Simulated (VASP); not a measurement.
# Mn3Si: the relaxed cell at several levels of theory

Which functional gives which lattice for Mn3Si? The starting structure is a measured crystal structure from the Crystallography Open Database. The first relaxation on each setting starts from this cell expanded by 3 % in volume.

Main program and level: VASP 6.6.1; Kohn-Sham DFT with plane waves and PAW; PBEsol, LDA, PBE, PBEsol + D3(BJ), r2SCAN, r2SCAN + rVV10, rev-vdW-DF2 and TPSS.

## (1) Starting point

It takes space group Fm-3m (No. 225, cubic). The conventional cell has a = 5.722 Å, b = 5.722 Å, c = 5.722 Å, α = 90.00°, β = 90.00°, γ = 90.00°. Nearest to Mn lie 4 Mn at 2.48 Å and 4 Si at 2.48 Å. Mn has 8 Mn at 2.48 Å and 6 Si at 2.86 Å nearest. Nearest to Si lie 14 Mn at 2.48 to 2.86 Å. Farther neighbours are not listed.

## (2) Relaxation with PBEsol

PBEsol restores the gradient expansion of exchange and is tuned for the cells of solids. This run starts from the cell of an earlier relaxation, which isn't shown; the restart sets up the plane waves anew.

Input file INCAR:

```
SYSTEM = Mn3Si
PREC = Accurate
ENCUT = 450
EDIFF = 1E-06
NELM = 100
ISMEAR = 1
SIGMA = 0.15
LREAL = .FALSE.
ALGO = Normal
GGA = PS
NBANDS = 29
ISPIN = 2
MAGMOM = 4 -4 4 0
LMAXMIX = 4
LORBIT = 11
LWAVE = .FALSE.
LCHARG = .FALSE.
KPAR = 4
IBRION = 2
NSW = 50
ISIF = 3
EDIFFG = -0.004
```

Input file POSCAR:

```
Mn3Si
1.0
    0.0000000000      2.7826019526      2.7826019526
    2.7826019526      0.0000000000      2.7826019526
    2.7826019526      2.7826019526      0.0000000000
Mn Si
3 1
Direct
    0.7500000000      0.7500000000      0.7500000000
    0.2500000000      0.2500000000      0.2500000000
    0.5000000000      0.5000000000      0.5000000000
    0.0000000000      0.0000000000      0.0000000000
```

Input file KPOINTS:

```
Automatic mesh
0
Gamma
12 12 12
0 0 0
```

Potentials, in the order of the species: Mn_pv and Si (PBE family, release 64).

The run is started by

```
$ mpirun -np 4 vasp_std
```

The program printed:

```text
[banner, memory and clock lines left out]
running    4 mpi-ranks, on    1 nodes
 distrk:  each k-point on    1 cores,    4 groups
 distr:  one band on    1 cores,    1 groups

 POSCAR found type information on POSCAR MnSi
 POSCAR found :  2 types and       4 ions
|                                                                             |
|               ----> ADVICE to this user running VASP <----                  |
|                                                                             |
|     You enforced a specific xc type in the INCAR file but a different       |
|     [... a line on the potential file left out ...]
|     I HOPE YOU KNOW WHAT YOU ARE DOING!                                     |
|                                                                             |

 LDA part: xc-table for (Slater+PW92), standard interpolation
 POSCAR, INCAR and KPOINTS ok, starting setup
 FFT: planning ... GRIDC
 FFT: planning ... GRID_SOFT
 FFT: planning ... GRID
 WAVECAR not read
 entering main loop
       N       E                     dE             d eps       ncg     rms          rms(c)
DAV:   1     0.465168288800E+03    0.46517E+03   -0.22398E+04  8552   0.175E+03
DAV:   2    -0.109052511136E+02   -0.47607E+03   -0.46102E+03  8397   0.516E+02
DAV:   3    -0.377626170357E+02   -0.26857E+02   -0.25943E+02  9016   0.139E+02
DAV:   4    -0.383305389953E+02   -0.56792E+00   -0.56484E+00  9385   0.203E+01
DAV:   5    -0.383433018589E+02   -0.12763E-01   -0.12762E-01  9359   0.321E+00    0.347E+01
DAV:   6    -0.386501146048E+02   -0.30681E+00   -0.56892E+01  9341   0.686E+01    0.260E+01
DAV:   7    -0.434619394078E+02   -0.48118E+01   -0.60410E+01 10170   0.847E+01    0.349E+01
DAV:   8    -0.363878249722E+02    0.70741E+01   -0.30078E+01  9916   0.436E+01    0.688E+00
DAV:   9    -0.367849936765E+02   -0.39717E+00   -0.35318E+00  9996   0.177E+01    0.102E+01
DAV:  10    -0.363121892243E+02    0.47280E+00   -0.18062E+00  9700   0.161E+01    0.301E+00
DAV:  11    -0.362917675470E+02    0.20422E-01   -0.23011E-01  8828   0.457E+00    0.170E+00
DAV:  12    -0.363003978693E+02   -0.86303E-02   -0.40548E-02 10327   0.180E+00    0.103E+00
DAV:  13    -0.363080187566E+02   -0.76209E-02   -0.17922E-02  9857   0.108E+00    0.793E-01
DAV:  14    -0.363184554745E+02   -0.10437E-01   -0.26439E-02 10462   0.122E+00    0.639E-01
DAV:  15    -0.363264019806E+02   -0.79465E-02   -0.25269E-02 10957   0.114E+00    0.492E-01
DAV:  16    -0.363307075717E+02   -0.43056E-02   -0.36947E-02 10578   0.142E+00    0.410E-01
DAV:  17    -0.363302151563E+02    0.49242E-03   -0.96406E-03  9035   0.929E-01    0.275E-01
DAV:  18    -0.363313163260E+02   -0.11012E-02   -0.89310E-03 10303   0.789E-01    0.879E-02
DAV:  19    -0.363313810712E+02   -0.64745E-04   -0.29790E-04  8817   0.141E-01    0.209E-02
DAV:  20    -0.363313632191E+02    0.17852E-04   -0.15110E-04 10204   0.106E-01    0.459E-02
DAV:  21    -0.363313824420E+02   -0.19223E-04   -0.14289E-04  9825   0.104E-01    0.706E-03
DAV:  22    -0.363313832555E+02   -0.81350E-06   -0.54791E-06  7273   0.234E-02
   1 F= -.36331383E+02 E0= -.36331244E+02  d E =-.363314E+02  mag=     1.0591
 curvature:   0.00 expect dE= 0.000E+00 dE for cont linesearch  0.000E+00
 trial: gam= 0.00000 g(F)=  0.803E-46 g(S)=  0.627E-03 ort = 0.000E+00 (trialstep = 0.100E+01)
 search vector abs. value=  0.627E-03
 bond charge predicted
       N       E                     dE             d eps       ncg     rms          rms(c)
DAV:   1    -0.363525593156E+02   -0.21177E-01   -0.32363E-01  8525   0.661E+00    0.138E+00
DAV:   2    -0.363354788315E+02    0.17080E-01   -0.18795E-01  8755   0.420E+00    0.761E-01
DAV:   3    -0.363316303521E+02    0.38485E-02   -0.17115E-02  8720   0.132E+00    0.216E-01
DAV:   4    -0.363314342111E+02    0.19614E-03   -0.85597E-04  9004   0.210E-01    0.131E-01
DAV:   5    -0.363316522482E+02   -0.21804E-03   -0.16756E-03 10525   0.577E-01    0.257E-01
DAV:   6    -0.363313086822E+02    0.34357E-03   -0.11000E-03 10410   0.473E-01    0.290E-02
DAV:   7    -0.363313172952E+02   -0.86130E-05   -0.74242E-05  9647   0.105E-01    0.520E-02
DAV:   8    -0.363313060381E+02    0.11257E-04   -0.41485E-05 10135   0.905E-02    0.139E-02
DAV:   9    -0.363313051317E+02    0.90645E-06   -0.64622E-06  7964   0.272E-02
   2 F= -.36331305E+02 E0= -.36331150E+02  d E =0.781239E-04  mag=     1.0678
 trial-energy change:    0.000078  1 .order    0.000062   -0.000627    0.000750
 step:   0.4376(harm=  0.4551)  dis= 0.00000  next Energy=   -36.331519 (dE=-0.136E-03)
 bond charge predicted
       N       E                     dE             d eps       ncg     rms          rms(c)
DAV:   1    -0.363382825892E+02   -0.69766E-02   -0.10268E-01  8520   0.374E+00    0.772E-01
DAV:   2    -0.363328673655E+02    0.54152E-02   -0.59876E-02  8755   0.237E+00    0.433E-01
DAV:   3    -0.363316173335E+02    0.12500E-02   -0.55524E-03  8730   0.748E-01    0.117E-01
DAV:   4    -0.363315605489E+02    0.56785E-04   -0.28243E-04  9200   0.111E-01    0.724E-02
DAV:   5    -0.363316160915E+02   -0.55543E-04   -0.52418E-04 10013   0.270E-01    0.152E-01
DAV:   6    -0.363315203721E+02    0.95719E-04   -0.29627E-04 10151   0.209E-01    0.176E-02
DAV:   7    -0.363315230163E+02   -0.26442E-05   -0.25385E-05  9356   0.722E-02    0.253E-02
DAV:   8    -0.363315204671E+02    0.25492E-05   -0.12206E-05  8728   0.517E-02    0.751E-03
DAV:   9    -0.363315211621E+02   -0.69497E-06   -0.24695E-06  6490   0.164E-02
   3 F= -.36331521E+02 E0= -.36331374E+02  d E =-.137907E-03  mag=     1.0627
 curvature:  -0.23 expect dE=-0.225E-06 dE for cont linesearch -0.225E-06
 trial: gam= 0.00000 g(F)=  0.391E-46 g(S)=  0.988E-06 ort =-0.249E-04 (trialstep = 0.888E+00)
 search vector abs. value=  0.988E-06
 reached required accuracy - stopping structural energy minimisation
```

Elapsed: 73 s, on 4 MPI ranks of AMD EPYC 9R45, shared host; peak memory 0.92 GiB; 4.8 min of CPU time.

Lines that name or quote the potential files are left out of all logs, and their timing lines are given in words.

Parts of OUTCAR (step 2):

```text
ion  position               nearest neighbor table
   1  0.750  0.750  0.750-   3 2.41   3 2.41   3 2.41   4 2.41   4 2.41   4 2.41   4 2.41   3 2.41
                             2 2.78   2 2.78   2 2.78   2 2.78   2 2.78   2 2.78
   2  0.250  0.250  0.250-   4 2.41   4 2.41   4 2.41   3 2.41   3 2.41   3 2.41   4 2.41   3 2.41
                             1 2.78   1 2.78   1 2.78   1 2.78   1 2.78   1 2.78
   3  0.500  0.500  0.500-   2 2.41   2 2.41   2 2.41   1 2.41   1 2.41   1 2.41   2 2.41   1 2.41
                             4 2.78   4 2.78   4 2.78   4 2.78   4 2.78   4 2.78
   4  0.000  0.000  0.000-   1 2.41   1 2.41   1 2.41   2 2.41   2 2.41   2 2.41   2 2.41   1 2.41
                             3 2.78   3 2.78   3 2.78   3 2.78   3 2.78   3 2.78

  LATTYP: Found a face centered cubic cell.
 ALAT       =     5.5652039052

 Subroutine GETGRP returns: Found 48 space group operations
 (whereof 48 operations were pure point group operations)

The static configuration has the point symmetry O_h .

 Found     72 irreducible k-points:

   k-points           NKPTS =     72   k-points in BZ     NKDIM =     72   number of bands    NBANDS=     29

   dimension x,y,z NGX =    28 NGY =   28 NGZ =   28
   dimension x,y,z NGXF=    56 NGYF=   56 NGZF=   56

   ENCUT  =  450.0 eV  33.07 Ry    5.75 a.u.   6.81  6.81  6.81*2*pi/ulx,y,z

   NELECT =      43.0000    total number of electrons

 k-points in reciprocal lattice and weights: Automatic mesh
   0.00000000  0.00000000  0.00000000       0.001
   0.08333333  0.00000000  0.00000000       0.005
   0.16666667  0.00000000  0.00000000       0.005
   0.25000000  0.00000000  0.00000000       0.005
   0.33333333  0.00000000  0.00000000       0.005
   0.41666667  0.00000000  0.00000000       0.005
   0.50000000  0.00000000  0.00000000       0.002
   0.08333333  0.08333333  0.00000000       0.003
   0.16666667  0.08333333  0.00000000       0.014
[...]
-0.33333333  0.50000000  0.16666667       0.007
  -0.25000000  0.50000000  0.25000000       0.003

 average (electrostatic) potential at core
       1 -62.9524       2 -62.9523       3 -63.2228       4 -77.4119

 E-fermi :  11.2675

 spin component 1
 k-point     1 :       0.0000    0.0000    0.0000
  band No.  band energies     occupation
    ...
     14       7.3101      1.00000
     15       7.3101      1.00000
     16       8.5954      1.00000
     17       8.5954      1.00000
     18       8.5954      1.00000
     19      11.3231      0.20878
     20      11.3231      0.20878
     21      11.9998     -0.00000
     22      11.9998     -0.00000
     23      11.9998     -0.00000
    ...

 k-point     2 :       0.0833    0.0000    0.0000
  band No.  band energies     occupation
    ...
     14       7.5432      1.00000
     15       7.5432      1.00000
     16       8.5627      1.00000
     17       8.5887      1.00000
     18       8.5887      1.00000
     19      11.3062      0.28922
     20      11.3062      0.28922
     21      11.8560     -0.00000
     22      11.9085     -0.00000
     23      11.9085     -0.00000
    ...

 k-point     3 :       0.1667    0.0000    0.0000
  band No.  band energies     occupation
    ...
     16       8.4502      1.00000
     17       8.5807      1.00000
     18       8.5807      1.00000
     19      11.2511      0.59166
     20      11.2511      0.59166
     21      11.5623     -0.00892
     22      11.6881     -0.00027
     23      11.6881     -0.00027
     24      12.5943     -0.00000
     25      12.5943     -0.00000
    ...

 k-point     4 :       0.2500    0.0000    0.0000
  band No.  band energies     occupation
    ...
     16       8.3223      1.00000
     17       8.6545      1.00000
     18       8.6545      1.00000
     19      11.1236      1.02039
     20      11.1236      1.02039
     21      11.3124      0.25853
     22      11.4601     -0.03496
     23      11.4601     -0.03496
     24      12.4409     -0.00000
     25      12.4409     -0.00000
    ...

 k-point     5 :       0.3333    0.0000    0.0000
  band No.  band energies     occupation
    ...
     17       9.0005      1.00000
     18       9.0005      1.00000
     19      10.9011      1.00149
     20      10.9011      1.00149
     21      11.1038      1.03217
     22      11.3245      0.20249
     23      11.3245      0.20249
     24      12.2195     -0.00000
     25      12.2195     -0.00000
     26      13.0249     -0.00000
    ...

 k-point     6 :       0.4167    0.0000    0.0000
  band No.  band energies     occupation
    ...
     19      10.7063      1.00000
     20      10.7063      1.00000
     21      10.8308      1.00015
     22      11.2315      0.69681
     23      11.2315      0.69681
     24      12.0076     -0.00000
     25      12.0076     -0.00000
     26      12.3903     -0.00000
     27      16.2591      0.00000
     28      16.2591      0.00000
    ...

  Total        0.0052251      0.0052251      0.0052251      0.0000000     -0.0000000     -0.0000000
  in kB        0.1946810      0.1946810      0.1946810      0.0000000     -0.0000000     -0.0000000
  external PRESSURE =       0.1946810 kB  Pullay stress =       0.0000000 kB

  energy-cutoff  :      450.00
  volume of cell :       43.00
      direct lattice vectors                 reciprocal lattice vectors
     0.000000000  2.780669089  2.780669089    -0.179812838  0.179812838  0.179812838
     2.780669089 -0.000000000  2.780669089     0.179812838 -0.179812838  0.179812838
     2.780669089  2.780669089 -0.000000000     0.179812838  0.179812838 -0.179812838

 POSITION                                       TOTAL-FORCE (eV/Angst)
 -----------------------------------------------------------------------------------
      4.17100      4.17100      4.17100        -0.000000     -0.000000     -0.000000
      1.39033      1.39033      1.39033         0.000000      0.000000      0.000000
      2.78067      2.78067      2.78067         0.000000     -0.000000      0.000000
      0.00000      0.00000     -0.00000         0.000000     -0.000000      0.000000
 -----------------------------------------------------------------------------------
    total drift:                               -0.000000     -0.000000     -0.000000

  FREE ENERGIE OF THE ION-ELECTRON SYSTEM (eV)
  ---------------------------------------------------
  free  energy   TOTEN  =       -36.3315211621 eV

  energy  without entropy=      -36.3310805569  energy(sigma->0) =      -36.33137429

 reached required accuracy - stopping structural energy minimisation

 total charge
# of ion       s       p       d       tot
------------------------------------------
    1        0.366   6.408   5.304  12.078
    2        0.366   6.408   5.304  12.078
    3        0.406   6.409   5.145  11.960
    4        0.727   0.940   0.000   1.667
--------------------------------------------------
tot          1.865  20.165  15.753  37.783

 magnetization (x)
# of ion       s       p       d       tot
------------------------------------------
    1       -0.005  -0.014  -0.602  -0.621
    2       -0.005  -0.014  -0.602  -0.621
    3        0.020   0.024   2.195   2.238
    4        0.020   0.017   0.000   0.037
--------------------------------------------------
tot          0.029   0.012   0.992   1.033

[... 6 further parts left out ...]
```

The PAW data sets were made with PBE, which is usual practice but a small mismatch for other functionals. The run keeps the 24 symmetry operations of its start, so it cannot find a distortion of lower symmetry.

With PBEsol the relaxed cell holds 10.750 Å³ an atom, -8.19 % against the measured cell, with a = 5.561 Å.

## (3) Relaxation with LDA

LDA, the lowest rung, knows the local density alone. This run starts from the cell of an earlier relaxation, which isn't shown; the restart sets up the plane waves anew.

Changes to INCAR since step 2:

```diff
@@ -9,3 +9,3 @@
 ALGO = Normal
-GGA = PS
+GGA = CA
 NBANDS = 29
```

Input file POSCAR:

```
Mn3Si
1.0
    0.0000000000      2.7339423081      2.7339423081
    2.7339423081      0.0000000000      2.7339423081
    2.7339423081      2.7339423081      0.0000000000
Mn Si
3 1
Direct
    0.7500000000      0.7500000000      0.7500000000
    0.2500000000      0.2500000000      0.2500000000
    0.5000000000      0.5000000000      0.5000000000
    0.0000000000      0.0000000000      0.0000000000
```

KPOINTS is that of step 2.

PAW data sets: Mn_pv and Si (LDA family, release 64).

The run is started by

```
$ mpirun -np 4 vasp_std
```

The program printed:

```text
[banner, memory and clock lines left out]
running    4 mpi-ranks, on    1 nodes
[...]
LDA part: xc-table for (Slater(with rela. corr.)+CA(PZ))
 , standard interpolation
 POSCAR, INCAR and KPOINTS ok, starting setup
[...]
entering main loop
       N       E                     dE             d eps       ncg     rms          rms(c)
DAV:   1     0.467964141611E+03    0.46796E+03   -0.22255E+04  8536   0.177E+03
DAV:   2    -0.111286083070E+02   -0.47909E+03   -0.46369E+03  8372   0.519E+02
DAV:   3    -0.384998234690E+02   -0.27371E+02   -0.26427E+02  8925   0.141E+02
DAV:   4    -0.390740801587E+02   -0.57426E+00   -0.57162E+00  9466   0.205E+01
[...]
DAV:  18    -0.376847751893E+02   -0.17062E-05   -0.43251E-06  5540   0.179E-02    0.748E-03
DAV:  19    -0.376847762490E+02   -0.10597E-05   -0.38264E-06  6641   0.192E-02    0.471E-03
DAV:  20    -0.376847766485E+02   -0.39948E-06   -0.20184E-06  4571   0.132E-02
   1 F= -.37684777E+02 E0= -.37683017E+02  d E =-.376848E+02  mag=     1.4608
[...]
DAV:  15    -0.376788660033E+02   -0.15199E-06   -0.13026E-06  4600   0.104E-02
   2 F= -.37678866E+02 E0= -.37676867E+02  d E =0.591065E-02  mag=     1.4000
 trial-energy change:    0.005911  1 .order    0.005529   -0.020382    0.031439
 step:   0.3829(harm=  0.3933)  dis= 0.00000  next Energy=   -37.688657 (dE=-0.388E-02)
[...]
N       E                     dE             d eps       ncg     rms          rms(c)
DAV:   1    -0.379434282253E+02   -0.26456E+00   -0.39495E+00  8550   0.233E+01    0.476E+00
DAV:   2    -0.377434880047E+02    0.19994E+00   -0.22131E+00  8785   0.148E+01    0.273E+00
DAV:   3    -0.378060888523E+02   -0.62601E-01   -0.62290E-01  9037   0.945E+00    0.566E+00
DAV:   4    -0.376920646117E+02    0.11402E+00   -0.40684E-01  9341   0.691E+00    0.640E-01
[...]
DAV:  11    -0.376886394971E+02   -0.23871E-05   -0.68650E-06  7189   0.264E-02    0.111E-02
DAV:  12    -0.376886413828E+02   -0.18857E-05   -0.83098E-06  8218   0.276E-02    0.627E-03
DAV:  13    -0.376886421257E+02   -0.74290E-06   -0.35322E-06  5479   0.167E-02
   3 F= -.37688642E+02 E0= -.37686704E+02  d E =-.386548E-02  mag=     1.4511
[...]
reached required accuracy - stopping structural energy minimisation
```

Wall time 82 s (4 MPI ranks); peak memory 0.83 GiB.

From OUTCAR (step 3):

```text
  Total       -0.0006456     -0.0006456     -0.0006456      0.0000000      0.0000000      0.0000000
  in kB       -0.0250464     -0.0250464     -0.0250464      0.0000000      0.0000000      0.0000000
  external PRESSURE =      -0.0250464 kB  Pullay stress =       0.0000000 kB

 POSITION                                       TOTAL-FORCE (eV/Angst)
 -----------------------------------------------------------------------------------
      4.11513      4.11513      4.11513        -0.000000     -0.000000     -0.000000
      1.37171      1.37171      1.37171         0.000000      0.000000      0.000000
      2.74342      2.74342      2.74342         0.000000     -0.000000      0.000000
      0.00000      0.00000      0.00000         0.000000     -0.000000      0.000000
 -----------------------------------------------------------------------------------
    total drift:                               -0.000000     -0.000000     -0.000000

  FREE ENERGIE OF THE ION-ELECTRON SYSTEM (eV)
  ---------------------------------------------------
  free  energy   TOTEN  =       -37.6886421257 eV

  energy  without entropy=      -37.6828283674  energy(sigma->0) =      -37.68670421

 magnetization (x)
# of ion       s       p       d       tot
------------------------------------------
    1       -0.002  -0.006  -0.067  -0.075
    2       -0.002  -0.006  -0.067  -0.075
    3        0.008   0.012   1.523   1.543
    4        0.014   0.004   0.000   0.018
--------------------------------------------------
tot          0.019   0.003   1.389   1.412

[... 2 parts as in an earlier step ...]

[... 2 further parts left out ...]
[key lines of the parts left out:]
E-fermi :  11.8360
```

With LDA the relaxed cell holds 10.324 Å³ an atom, -11.83 % against the measured cell, with a = 5.487 Å. That is -3.97 % from PBEsol.

[end of part 1 of 3]

[Lines on the potential files, build, host, timing and source positions are cut from VASP's logs without a mark.]

[Logs are printed without paths, hosts, clocks, repeated set-up lines and the standing remarks that a program may print on its own settings, such as how far it seeks lower states.]

[Hosts, paths, dates, database ids (printed as entryN), source tags and the programs' standing remarks are cut or masked in the printed files.]
